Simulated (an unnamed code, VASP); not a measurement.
# NiO: VASP beside the unnamed code

One calculation is typed for both programs; each brings its own data sets. How far apart do they land? The cell is taken from a series of runs on this material, whose earlier steps may have relaxed, scaled, displaced or heated it; both programs get it as it stands.

Calculated with the unnamed code; plane waves, with VASP 6.6.1 beside it; PBE with D4 and r2SCAN with rVV10.

**1. The starting structure**

The structure is cubic, space group Fm-3m (No. 225). Conventional cell: a = 4.179 Å, b = 4.179 Å, c = 4.179 Å, α = 90.00°, β = 90.00°, γ = 90.00°. Nearest to Ni lie 6 O at 2.09 Å. O has 6 Ni at 2.09 Å nearest. Farther neighbours and most contacts between anions are not listed.

**2. The unnamed code: relaxation of cell and atoms, PBE with D4**

The unnamed code runs on its default PAW (the set named soft_2) files.

The relaxed volume is the usual yardstick between codes: in a stiff, nearly cubic crystal its relative difference is about their pressure difference at one cell divided by the bulk modulus.

input.yaml reads:

```yaml
crystal:
  lattice:
    - [0.0, 2.089305, 2.089305]
    - [2.089305, 0.0, 2.089305]
    - [2.089305, 2.089305, 0.0]
  atoms:
    - { symbol: Ni, position: [0.0, 0.0, 0.0], spin: 1.0 }
    - { symbol: O, position: [0.5, 0.5, 0.5] }
magnetization:
  spin_polarized: true
kpoints:
  mp_grid: { grid: [11, 11, 11] }
scf:
  occupations: { method: fermi_dirac, width: 0.05 }
hamiltonian:
  xc: pbe
  pseudopotentials: { kind: paw }
  dispersion: d4
relax:
  f_tol: 0.01
  max_steps: 60
  cell: { stress_tol: 0.02 }
output:
  forces: true
  stress: true
```

On the command line:

```console
$ dft run input.yaml --threads 4 --pin off --max-ram 8192MiB --backend cpu --events-out ev --progress --plain --runs-dir out
```

Numbers of over 12 decimals in the logs are rounded to 6 here.

Log:

```text
Engine: dft, aarch64-unknown-linux-gnu
Pseudopotentials: kind: paw
Pseudopotential: Ni, paw, valence charge 18, recommended cutoff 420 eV (normal), Ni.paw
Pseudopotential: O, paw, valence charge 6, recommended cutoff 420 eV (normal), O.paw
Functional definition: PBE
  parameter kappa = 0.804
  parameter beta = 0.066725
  exchange = pbe_x(kappa = kappa, mu = beta*pi^2/3)
  correlation = pbe_c(beta = beta)
Crystal: 2 atoms, lattice volume = 18.240 Å³
Basis set: ecut = 420 eV, 339 PW (Γ), exchange–correlation on 40×40×40 points (8 copies of the dense FFT grid, shifted against one another)
Bands: 17, of which v1, the nominal top of the filled ones, is band 12 counted from 1 (11 counted from 0)
Symmetry: 48 space group operations
Space group: Fm-3m (ITA 225), of the structure as read, at distance tolerance 2.6e-5 Å
Magnetic group: BNS 225.116 (UNI 1618), of the structure as read, at distance tolerance 2.6e-5 Å
k-points: 56 of 1331
Non-local potential: Ni, projectors of the file, l = 0: 3, l = 1: 2, l = 2: 3, l = 3: 1
Non-local potential: O, projectors of the file, l = 0: 2, l = 1: 2, l = 2: 1
PAW form: soft (Blöchl's): semilocal exchange-correlation on the pseudo side does not see the compensation charge
PAW one-centre angular grid: Ni, 590 points (default); XC on 64 Gauss nodes
PAW one-centre angular grid: O, 110 points (default); XC on 64 Gauss nodes
Initial density: superposition of atomic densities (chi_scale 0.1, normalization cell, long waves kept (reshape's long-wave potential 0.00 eV rms))
Starting moments: Σ|m| = 1 μB on 1 of 2 sites
Initial wavefunctions: pseudopotential atomic-orbital guess
Functional: x = pbe(κ = 0.804, μ = 0.219515), c = pbe(β = 0.066725)
SCF iter   1: F=—  HF=-6405.180512 eV  |F-HF|=—  |Δ(HF+E_count)|=         —  Δρ=1.47e-1 (↑1.07e-1 ↓1.47e-1)  dr2=8.02e0  dr2_m=1.04e-1  M=0.881 μB ∫|m|=0.881 μB  β_m=0.30  ethr=3.10e-3  ⟨swp⟩=5.6  Hψ=8383  notcnv=0
Mixer restart at iter 1: flushing history
preconditioner: auto → none  [metal: Δε(μ)=0.044 eV  Ē_g=14.149 eV  σ=0.050 eV  W_gap=0.21  n_scr=8 (ndim 8)  ℏωp=34.8 eV  f_vac=0.000  D(μ)=2.24/eV (n_scr^D=26)  sad-step TF]
SCF iter   2: F=—  HF=-6405.717051 eV  |F-HF|=—  |Δ(HF+E_count)|=   5.37e-1  Δρ=5.73e-2 (↑3.92e-2 ↓5.73e-2)  dr2=8.95e-1  dr2_m=6.69e-2  M=1.029 μB ∫|m|=1.029 μB  β_m=0.36  ethr=3.10e-3  ⟨swp⟩=3.0  Hψ=4867  notcnv=0  defer=20
SCF iter   3: F=—  HF=-6406.092436 eV  |F-HF|=—  |Δ(HF+E_count)|=   3.75e-1  Δρ=3.16e-2 (↑2.13e-2 ↓3.16e-2)  dr2=1.71e-1  dr2_m=4.02e-2  M=1.093 μB ∫|m|=1.093 μB  β_m=0.60  ethr=3.10e-3  ⟨swp⟩=2.0  Hψ=3285  notcnv=0  defer=15
SCF iter   4: F=—  HF=-6406.280061 eV  |F-HF|=—  |Δ(HF+E_count)|=         —  Δρ=3.93e-2 (↑2.63e-2 ↓3.93e-2)  dr2=3.20e-2  dr2_m=1.76e-1  M=1.429 μB ∫|m|=1.431 μB  β_m=0.60  ethr=7.12e-4  ⟨swp⟩=2.3  Hψ=3183  notcnv=0  defer=15
Mixer restart at iter 4: flushing history
SCF iter   5: F=—  HF=-6406.292157 eV  |F-HF|=—  |Δ(HF+E_count)|=   1.21e-2  Δρ=2.52e-2 (↑2.52e-2 ↓1.45e-2)  dr2=2.10e-2  dr2_m=6.23e-2  M=1.486 μB ∫|m|=1.489 μB  β_m=0.80  ethr=1.33e-4  ⟨swp⟩=2.8  Hψ=4537  notcnv=0  defer=21
SCF iter   6: F=—  HF=-6406.342158 eV  |F-HF|=—  |Δ(HF+E_count)|=   5.00e-2  Δρ=4.53e-2 (↑1.28e-2 ↓4.53e-2)  dr2=2.29e-1  dr2_m=1.03e-1  M=1.684 μB ∫|m|=1.689 μB  β_m=0.37  ethr=8.75e-5  ⟨swp⟩=3.0  Hψ=4163  notcnv=0  defer=21  recentre
SCF iter   7: F=—  HF=-6406.290176 eV  |F-HF|=—  |Δ(HF+E_count)|=   5.20e-2  Δρ=1.26e-2 (↑1.26e-2 ↓7.40e-3)  dr2=3.96e-3  dr2_m=1.61e-2  M=1.626 μB ∫|m|=1.631 μB  β_m=0.67  ethr=8.75e-5  ⟨swp⟩=2.9  Hψ=4930  notcnv=0  defer=26
SCF iter   8: F=—  HF=-6406.290082 eV  |F-HF|=—  |Δ(HF+E_count)|=   9.38e-5  Δρ=1.69e-3 (↑1.69e-3 ↓1.40e-3)  dr2=6.56e-5  dr2_m=3.77e-4  M=1.747 μB ∫|m|=1.754 μB  β_m=0.61  ethr=1.65e-5  ⟨swp⟩=2.2  Hψ=3437  notcnv=0  defer=26
[...]
preconditioner: auto → none  [metal: Δε(μ)=0.035 eV  Ē_g=14.511 eV  σ=0.050 eV  W_gap=0.17  n_scr=0 (ndim 8)  ℏωp=34.7 eV  f_vac=0.000  D(μ)=1.24/eV (n_scr^D=14)]
[...]
WARN: dispersion: an atom stands within reach of a switch of its C6 between two reference coordination numbers of its element: through that C6 alone, e_disp changes by 0.025 eV or more while the distances to its neighbours run over a stretch of 0.05 Å that contains this geometry (sites counted from 0 in the run's list of atoms or, in a supercell that it derives, in that cell's: here a list of 2) — site 0 (Ni): coordination number 4.123 (about 3.28 to 4.97 with every neighbour 0.05 Å farther or nearer), switch near 3.801 between the references 5.918 (weight 1.00) and 1.684 (weight 0.00), e_disp changing by some 0.09 eV. [rest of the remark cut]
SCF 3 converged in 7 iterations: F = -6406.289950 eV  dr2 = 1.61e-8
relax step   3: F+E_penalty+E_count = -6406.28995035 eV  Δ(F+E_penalty+E_count) = +1.021e-4 eV  max|allowed force component| = 7.165e-30 eV/Å  Δτ_max = 0.0000 Å  P = +0.001 GPa  Ω = 18.288 Å³  energy of the carried Pulay correction = -2.209e-4 eV  (7 SCF iters, dr2 threshold 1.75e-7 eV, accepted)
Initial wavefunctions: pseudopotential atomic-orbital guess (no wavefunctions were taken with the density)
iter 1 solved again at ethr=3.84e-9 eV; its pass at ethr=3.10e-3 eV (dr2=9.21e-7 eV) is discarded
SCF iter   1: F=—  HF=-6406.290178 eV  |F-HF|=—  |Δ(HF+E_count)|=         —  Δρ=1.79e-5 (↑1.79e-5 ↓1.38e-5)  dr2=5.78e-8  dr2_m=2.07e-9  M=1.752 μB ∫|m|=1.760 μB  β_m=0.65  ethr=3.84e-9  ⟨swp⟩=3.2  Hψ=13992  notcnv=0
preconditioner: auto → none  [metal: Δε(μ)=0.032 eV  Ē_g=14.509 eV  σ=0.050 eV  W_gap=0.15  n_scr=0 (ndim 8)  ℏωp=34.7 eV  f_vac=0.000  D(μ)=1.23/eV (n_scr^D=14)]
SCF iter   2: F=—  HF=-6406.290178 eV  |F-HF|=—  |Δ(HF+E_count)|=   1.57e-8  Δρ=1.06e-5 (↑9.39e-6 ↓1.06e-5)  dr2=4.58e-8  dr2_m=2.33e-9  M=1.752 μB ∫|m|=1.760 μB  β_m=0.43  ethr=2.41e-10  ⟨swp⟩=2.0  Hψ=2735  notcnv=0
SCF iter   3: F=—  HF=-6406.290178 eV  |F-HF|=—  |Δ(HF+E_count)|=   2.55e-8  Δρ=4.00e-6 (↑3.92e-6 ↓4.00e-6)  dr2=2.41e-9  dr2_m=6.81e-10  M=1.752 μB ∫|m|=1.760 μB  β_m=0.58  ethr=1.91e-10  ⟨swp⟩=2.0  Hψ=2607  notcnv=0
SCF iter   4: F=—  HF=-6406.290178 eV  |F-HF|=—  |Δ(HF+E_count)|=   2.07e-8  Δρ=3.46e-6 (↑1.49e-6 ↓3.46e-6)  dr2=2.42e-9  dr2_m=3.20e-10  M=1.752 μB ∫|m|=1.760 μB  β_m=0.50  ethr=1.00e-11  ⟨swp⟩=2.0  Hψ=3206  notcnv=0
SCF iter   5: F=—  HF=-6406.290178 eV  |F-HF|=—  |Δ(HF+E_count)|=  9.67e-10  Δρ=1.09e-6 (↑1.09e-6 ↓4.45e-7)  dr2=1.47e-10  dr2_m=5.63e-11  M=1.752 μB ∫|m|=1.760 μB  β_m=0.65  ethr=1.00e-11  ⟨swp⟩=2.3  Hψ=2762  notcnv=0
SCF iter   6: F=—  HF=-6406.290178 eV  |F-HF|=—  |Δ(HF+E_count)|=  6.61e-10  Δρ=3.26e-7 (↑1.06e-7 ↓3.26e-7)  dr2=8.77e-12  dr2_m=6.60e-12  M=1.752 μB ∫|m|=1.760 μB  β_m=0.82  ethr=1.00e-12  ⟨swp⟩=2.2  Hψ=2734  notcnv=0
SCF iter   7: F=—  HF=-6406.290178 eV  |F-HF|=—  |Δ(HF+E_count)|=  3.09e-11  Δρ=3.06e-7 (↑9.25e-8 ↓3.06e-7)  dr2=7.28e-12  dr2_m=5.95e-12  M=1.752 μB ∫|m|=1.760 μB  β_m=0.91  ethr=1.00e-12  ⟨swp⟩=1.0  Hψ=1904  notcnv=0
SCF iter   8: F=—  HF=-6406.290178 eV  |F-HF|=—  |Δ(HF+E_count)|=  2.64e-11  Δρ=4.98e-8 (↑2.33e-8 ↓4.98e-8)  dr2=7.47e-13  dr2_m=4.97e-14  M=1.752 μB ∫|m|=1.760 μB  β_m=0.96  ethr=1.00e-12  ⟨swp⟩=1.4  Hψ=2104  notcnv=0
SCF iter   9: F=-6406.290178 eV  HF=-6406.290178 eV  |F-HF|=9.09e-13  |Δ(HF+E_count)|=    0.00e0  Δρ=2.12e-8 (↑1.18e-8 ↓2.12e-8)  dr2=8.43e-14  dr2_m=2.76e-14  M=1.752 μB ∫|m|=1.760 μB  ethr=1.00e-12  ⟨swp⟩=3.1  Hψ=6975  notcnv=0
WARN: dispersion: an atom stands within reach of a switch of its C6 between two reference coordination numbers of its element: through that C6 alone, e_disp changes by 0.025 eV or more while the distances to its neighbours run over a stretch of 0.05 Å that contains this geometry (sites counted from 0 in the run's list of atoms or, in a supercell that it derives, in that cell's: here a list of 2) — site 0 (Ni): coordination number 4.123 (about 3.28 to 4.97 with every neighbour 0.05 Å farther or nearer), switch near 3.801 between the references 5.918 (weight 1.00) and 1.684 (weight 0.00), e_disp changing by some 0.09 eV. [rest of the remark cut]
SCF 4 converged in 9 iterations: F = -6406.290178 eV  dr2 = 8.43e-14
relax step   4: F+E_penalty+E_count = -6406.29017789 eV  Δ(F+E_penalty+E_count) = -2.275e-4 eV  max|allowed force component| = 3.057e-30 eV/Å  Δτ_max = 0.0000 Å  P = +0.018 GPa  Ω = 18.288 Å³  stress off target by 1.78e-2 GPa  SCF on the basis re-selected at this cell (its energy is not comparable with the rows above)  (9 SCF iters)
basis re-selected at this cell: Δ(F+E_penalty+E_count) = -2.275e-4 eV, ΔP = +0.017 GPa vs the last step (what re-selecting the basis moved, of the pressure what is left beyond the Pulay correction that the steps carried, after the strain that the cell walked since its last selection, with what the two solves' SCF thresholds leave and, on support functions, any second-order correction that the steps lacked; it is no m [...]
SCF converged after 9 iterations
Magnetization: 1.7521 μB (12.8761 up, 11.1239 down)
Absolute magnetization: 1.7591 μB (∫|ρ↑−ρ↓|, with the PAW one-centre terms)
Spin contamination: 0.0066 ħ² per cell (⟨S²⟩ above its minimum at these occupations)
Per-site moments (μB) at R_I (Å): [(1.416267, 0.862590), (0.280595, 0.862590)]
Free energy (F): -6406.290178 eV
Harris-Foulkes:  -6406.290178 eV  (|F-HF|=9.09e-13)
Internal energy: -6406.280160 eV  (E = F + TS)
E sigma→0 (E₀):  -6406.285169 eV
Entropy (-TS):   -0.010018 eV (-5.009 meV/atom)
Fermi energy:    14.355946 eV
--- Per-component energies (eV) ---
  E_band       = -328.615236
  E_kinetic    = 451.887283
  E_local      = -4005.538541  (includes V_loc(G=0)·N_el)
  E_nonlocal   = 692.776149
  E_hartree    = 1650.003060
  E_xc         = -155.976412
  E_vxc        = -200.084767  (∫ρ·V_xc dr)
  E_paw        = -1792.152806  (= ΣΔE_a)
  E_vpaw       = -567.664309  (= ΣTr[D̂ρ^β])
  E_aug_tail   = 0.002815  (compensation charges beyond the density's cutoff)
  E_ewald      = -3246.666575
  E_disp       = -0.615136  (pairwise vdW)
  E_smearing   = -0.010018  (= −TS)
  E_closure    = 0.000000  (closes the sum)
  Σ components = -6406.290178   (vs F -6406.290178, Δ=0.00e0)
--- Forces (eV/Å), atoms counted from 1 ---
  atom   1  Ni    -0.00000000     0.00000000     0.00000000
  atom   2  O      0.00000000    -0.00000000     0.00000000
  max |Σ_I F_I| component: 4.40e-30 eV/Å
--- Stress (GPa, compression-positive) ---
        0.017840      -0.000000      -0.000000
       -0.000000       0.017840       0.000000
       -0.000000       0.000000       0.017840
  P = ⅓ Tr σ = 0.0178 GPa (0.178 kbar)
--- Relaxed structure (3 steps of the walk, 3 accepted, 1 SCFs on fresh bases) ---
  F+E_penalty+E_count = -6406.29017789 eV   max|allowed force component| = 3.057e-30 eV/Å   (the final SCF, on the basis selected at the relaxed cell)
  cell:  # Å, volume = 18.2882 Å³
    - [0, 2.091126, 2.091126]
    - [2.091126, 0, 2.091126]
    - [2.091126, 2.091126, 0]
  atoms:
    - { symbol: Ni, position: [0, 0, 0] }
    - { symbol: O, position: [0.5, 0.5, 0.5] }
```

Elapsed: 4.6 s, on 4 threads of Arm Neoverse V1, shared host; peak memory 0.31 GiB.

Reading the cycles: dr2 is the Hartree energy of the density residual (eV), the measure of convergence; HF is the Harris–Foulkes estimate of the energy, which meets the free energy F at convergence.

[end of part 1 of 2]

[Lines on the potential files, build, host, timing and source positions are cut from VASP's logs without a mark.]

[Logs are printed without paths, hosts, clocks, repeated set-up lines and the standing remarks that a program may print on its own settings, such as how far it seeks lower states.]

[Hosts, paths, dates, database ids (printed as entryN), source tags and the programs' standing remarks are cut or masked in the printed files.]

[VASP runs that did not converge can be left out without a line of their own.]
